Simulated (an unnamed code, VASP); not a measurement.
# TaC: VASP beside the unnamed code, part 2 of 2

Aim: how closely do two programs agree when they are given the same cell, functional and k mesh? The cell is taken from a series of runs on this material, whose earlier steps may have relaxed, scaled, displaced or heated it; both programs get it as it stands.

VASP 6.6.1 and the unnamed code.

So far: Set-up; VASP: zone-centre phonons, PBEsol.

## Step 3: unnamed code: zone-centre phonons, PBEsol

Level of this step: the unnamed code beside VASP: Kohn-Sham DFT, plane waves, PBEsol (unnamed code).

The unnamed code runs on its PAW soft_1 files.

The same cell, functional, mesh and smearing now go to the unnamed code, which takes its cutoff from its data sets.

File input.yaml:

```yaml
crystal:
  lattice:
    - [0.0, 2.3085518679, 2.192467256]
    - [2.3085518679, 0.0, 2.192467256]
    - [2.3085518679, 2.3085518679, 0.0]
  atoms:
    - { symbol: C, position: [0.5, 0.5, 0.5] }
    - { symbol: Ta, position: [0.0, 0.0, 0.0] }
kpoints:
  mp_grid: { grid: [16, 16, 16] }
hamiltonian:
  xc: pbesol
  pseudopotentials: { kind: paw, paw: { folder: soft_1 }, xc_functional: pbe }
scf:
  occupations: { method: methfessel_paxton, width: 0.2 }
output:
  eigenvalues: true
phonons:
  method: dfpt
```

Run with:

```sh
> dft run input.yaml --threads 4 --pin off --max-ram 10240MiB --backend cpu --events-out ev --progress --plain --runs-dir out
```

Numbers of over 12 decimals in the logs are rounded to 6 here.

Log:

```text
zone centre: on kpoints.mp_grid the ground state, and the responses unless they are solved on pairs of k-points, stand on 621 of the mesh's 4096 k-points, reduced under 8 symmetry operations, with k and −k counted as one. Each operation leaves every solved displacement unchanged or reverses it
Engine: dft, aarch64-unknown-linux-gnu
Pseudopotentials: kind: paw
Pseudopotential: C, paw, valence charge 4, recommended cutoff 420 eV (normal), soft_1/C.paw
Pseudopotential: Ta, paw, valence charge 13, recommended cutoff 420 eV (normal), soft_1/Ta.paw
Functional definition: PBEsol
  exchange = pbesol_x
  correlation = pbesol_c
Crystal: 2 atoms, lattice volume = 23.369 Å³
Basis set: ecut = 420 eV, 459 PW (Γ), exchange–correlation on 48×48×48 points (8 copies of the dense FFT grid, shifted against one another)
Bands: 13, of which v1, the nominal top of the filled ones, is band 9 counted from 1 (8 counted from 0)
Symmetry: 16 space group operations
k-points: 621 of 4096 (irreducible under 8 space group operations)
Non-local potential: C, projectors of the file, l = 0: 2, l = 1: 2, l = 2: 1
Non-local potential: Ta, projectors of the file, l = 0: 3, l = 1: 2, l = 2: 2, l = 3: 1
PAW form: soft (Blöchl's): semilocal exchange-correlation on the pseudo side does not see the compensation charge
PAW frozen core: C, regenerated for the run's functional, and the local potential with it (the file was generated under x = pbe(κ = 0.804, μ = 0.219515), c = pbe(β = 0.066725))
PAW frozen core: Ta, regenerated for the run's functional, and the local potential with it (the file was generated under x = pbe(κ = 0.804, μ = 0.219515), c = pbe(β = 0.066725))
PAW one-centre angular grid: C, 110 points (default); XC on 64 Gauss nodes
PAW one-centre angular grid: Ta, 590 points (default); XC on 64 Gauss nodes
Initial density: superposition of atomic densities (chi_scale 0.1, normalization cell, long waves kept (reshape's long-wave potential 0.00 eV rms))
Initial wavefunctions: pseudopotential atomic-orbital guess
Functional: x = pbesol(κ = 0.804, μ = 0.123457), c = pbesol(β = 0.046)
SCF iter   1: F=—  HF=-10056.110972 eV  |F-HF|=—  |Δ(HF+E_count)|=         —  Δρ=9.73e-2  dr2=3.25e0  ethr=3.10e-3  ⟨swp⟩=5.0  Hψ=87015  notcnv=0
automatic band count: the SCF goes on with 17 bands, as 13 were too few: they end inside the smearing window of the response
preconditioner: auto → none  [metal: Δε(μ)=0.035 eV  Ē_g=14.536 eV  σ=0.200 eV  W_gap=0.15  n_scr=8 (ndim 8)  ℏωp=23.0 eV  f_vac=0.000  D(μ)=0.63/eV (n_scr^D=0)  sad-step TF]
SCF iter   2: F=—  HF=-10055.768079 eV  |F-HF|=—  |Δ(HF+E_count)|=   3.43e-1  S|Δr|=    0.00e0  Δρ=7.37e-2  dr2=1.88e0  ethr=3.10e-3  ⟨swp⟩=1.0  Hψ=15545  notcnv=0  defer=29
SCF iter   3: F=—  HF=-10055.322411 eV  |F-HF|=—  |Δ(HF+E_count)|=   4.46e-1  S|Δr|=    0.00e0  Δρ=1.82e-2  dr2=1.12e-1  ethr=3.10e-3  ⟨swp⟩=2.1  Hψ=14583  notcnv=0  defer=29
SCF iter   4: F=—  HF=-10055.295096 eV  |F-HF|=—  |Δ(HF+E_count)|=   2.73e-2  S|Δr|=    0.00e0  Δρ=7.87e-4  dr2=8.52e-5  ethr=6.56e-4  ⟨swp⟩=1.1  Hψ=14973  notcnv=0  defer=1529
SCF iter   5: F=—  HF=-10055.295125 eV  |F-HF|=—  |Δ(HF+E_count)|=   2.90e-5  S|Δr|=    0.00e0  Δρ=9.99e-5  dr2=1.44e-6  ethr=5.01e-7  ⟨swp⟩=2.1  Hψ=12417  notcnv=0  defer=1596
SCF iter   6: F=—  HF=-10055.295125 eV  |F-HF|=—  |Δ(HF+E_count)|=   7.15e-7  S|Δr|=    0.00e0  Δρ=2.05e-5  dr2=3.13e-8  ethr=8.49e-9  ⟨swp⟩=2.0  Hψ=13574  notcnv=0  defer=1704
SCF iter   7: F=—  HF=-10055.295125 eV  |F-HF|=—  |Δ(HF+E_count)|=   1.28e-8  S|Δr|=    0.00e0  Δρ=2.60e-6  dr2=9.68e-10  ethr=1.84e-10  ⟨swp⟩=1.8  Hψ=12360  notcnv=0  defer=1704
SCF iter   8: F=-10055.295125 eV  HF=-10055.295125 eV  |F-HF|=1.82e-12  |Δ(HF+E_count)|=  8.91e-11  S|Δr|=    0.00e0  Δρ=2.46e-7  dr2=8.71e-12  ethr=1.00e-12  ⟨swp⟩=9.6  Hψ=56161  notcnv=0
SCF 1 converged in 8 iterations: F = -10055.295125 eV  dr2 = 8.71e-12
  greatest PAW one-centre occupation: 0.999 electrons in one spin orbital (limit 2), on the Ta atom at site 1 (counted from 0), in its partial waves of l = 0
DFPT response loops at Γ: preconditioner auto → Kerker (q_TF=auto, 2.587 Å⁻¹) (partly filled bands, converged f_vac=0.000); β = 1.00, the filter's whole step (`scf.mixing.beta` (0.50) is not read by the response loops under this deck's `scf.mixing.preconditioner`; to damp them name `kerker` or `kerker_dos`, under which they read `scf.mixing.beta`, and type it under 1.00, their step now; both keys bind the ground state too); Broyden in place of MSR1
SCF converged after 8 iterations
Stability not checked: this state was not tested for a lower state beside it, because cold or Methfessel-Paxton smearing, or corrected tetrahedra, fill the levels in a way that the test cannot read (fill_not_monotonic; see scf.lower_state_search)
Free energy (F): -10055.295125 eV
Harris-Foulkes:  -10055.295125 eV  (|F-HF|=1.82e-12)
Internal energy: -10055.294347 eV  (E = F + TS)
E sigma→0 (E₀):  -10055.294930 eV
Entropy (-TS):   -0.000777 eV (-0.389 meV/atom)
Fermi energy:    18.618432 eV
Step filling:    the computed levels leave a gap of 0.0207 eV = 0.1 smearing widths at the electron count; against every level under it full and every level over it empty, smearing changes F+E_penalty+E_count by -0.212 meV and its σ→0 estimate by -0.018 meV
--- Per-component energies (eV) ---
  E_band       = -86.952819
  E_kinetic    = 475.932417
  E_local      = -584.257158  (includes V_loc(G=0)·N_el)
  E_nonlocal   = 14.618472
  E_hartree    = 205.137565
  E_xc         = -365.359681
  E_vxc        = -291.115250  (∫ρ·V_xc dr)
  E_paw        = -8277.056198  (= ΣΔE_a)
  E_vpaw       = -112.406483  (= ΣTr[D̂ρ^β])
  E_aug_tail   = 0.000116  (compensation charges beyond the density's cutoff)
  E_ewald      = -1524.544695
  E_core_change = 0.234813  (= ΣΔE_core)
  E_smearing   = -0.000777  (= −TS)
  E_closure    = 0.000000  (closes the sum)
  Σ components = -10055.295125   (vs F -10055.295125, Δ=0.00e0)
--- Band table (eV; the first three rows and the last of 621) ---
  k-point 0: bands = [... 5 lower, 17.1672, 17.1672, 17.7222, 18.0721, 18.0721, 18.3263, 18.8611, 19.3197, ... 4 higher]
  k-point 1: bands = [... 5 lower, 16.7149, 16.9057, 17.2687, 17.7138, 17.9346, 18.5135, 19.6890, 20.1318, ... 4 higher]
  k-point 2: bands = [... 5 lower, 15.7393, 16.1054, 16.4015, 17.8829, 18.0787, 18.8793, 20.9343, 21.4223, ... 4 higher]
  k-point 620: bands = [... 5 lower, 14.2723, 14.4361, 16.6362, 16.6362, 21.0435, 22.3600, 22.3600, 25.0729, ... 4 higher]
--- Phonons (Γ-DFPT): 4 representative perturbations + reference, on 621 of 4096 k-points (Σ response iterations 12) ---
  k mesh reduced under 8 symmetry operations, with k and −k counted as one. Each operation leaves every solved displacement unchanged or reverses it
  ASR residual: 1.673e-4 → 0.000e0 eV/Å²; symmetrization residual: 8.376e-7 eV/Å²
  ASR residual per site (eV/Å²): 1.49e-4 1.67e-4
  Γ frequencies (cm⁻¹): 0.00 0.00 0.00 427.64 427.64 600.48
  non-analytic LO–TO correction: not included (Born effective charges unavailable; polar crystals: no LO–TO splitting at Γ)
```

Wall time 24 s (4 threads of Arm Neoverse V1, shared host); peak memory 0.84 GiB.

The column dr2 measures how far the density is from self-consistency, as an energy; F and HF (Harris–Foulkes) agree once it is small.

## Step 4: Differences

Known differences besides the potentials themselves: the data sets hold 17 valence electrons in the unnamed code (on its PAW soft_1 files) and 15 in VASP; the cutoff is 420 eV in the unnamed code and 600 eV in VASP; the unnamed code makes its cores anew for this functional, VASP keeps those of its PBE data sets. Total energies have different zeros and are not compared.

The two programs side by side:

```csv
quantity,unnamed code,VASP,difference
optical mode 1 to 2 (cm⁻¹),427.6,428.0,-0.09 %
optical mode 3 (cm⁻¹),600.5,601.7,-0.20 %
```

Modes are paired by rising frequency, not by their patterns, so a pair may set unlike modes beside each other; they are those without the splitting of longitudinal modes.

## Step 5: Outcome

```yaml
r_m_s_difference_of_the_optical_zone_centre_modes_each_program_s_sorted_by_frequency_zone_centre_phonons_pbesol: 0.77 cm⁻¹
```

The r.m.s. difference of the optical zone-centre modes, each program's sorted by frequency is 0.77 cm⁻¹ (zone-centre phonons, PBEsol). The data sets hold unlike numbers of valence electrons (17 in the unnamed code and 15 in VASP), so part of the differences may come from the potentials. How closely two codes agree says nothing of how well the functional describes the real material.

[Lines on the potential files, build, host, timing and source positions are cut from VASP's logs without a mark.]

[Logs are printed without paths, hosts, clocks, repeated set-up lines and the standing remarks that a program may print on its own settings, such as how far it seeks lower states.]

[Hosts, paths, dates, database ids (printed as entryN), source tags and the programs' standing remarks are cut or masked in the printed files.]

[VASP runs that did not converge can be left out without a line of their own.]
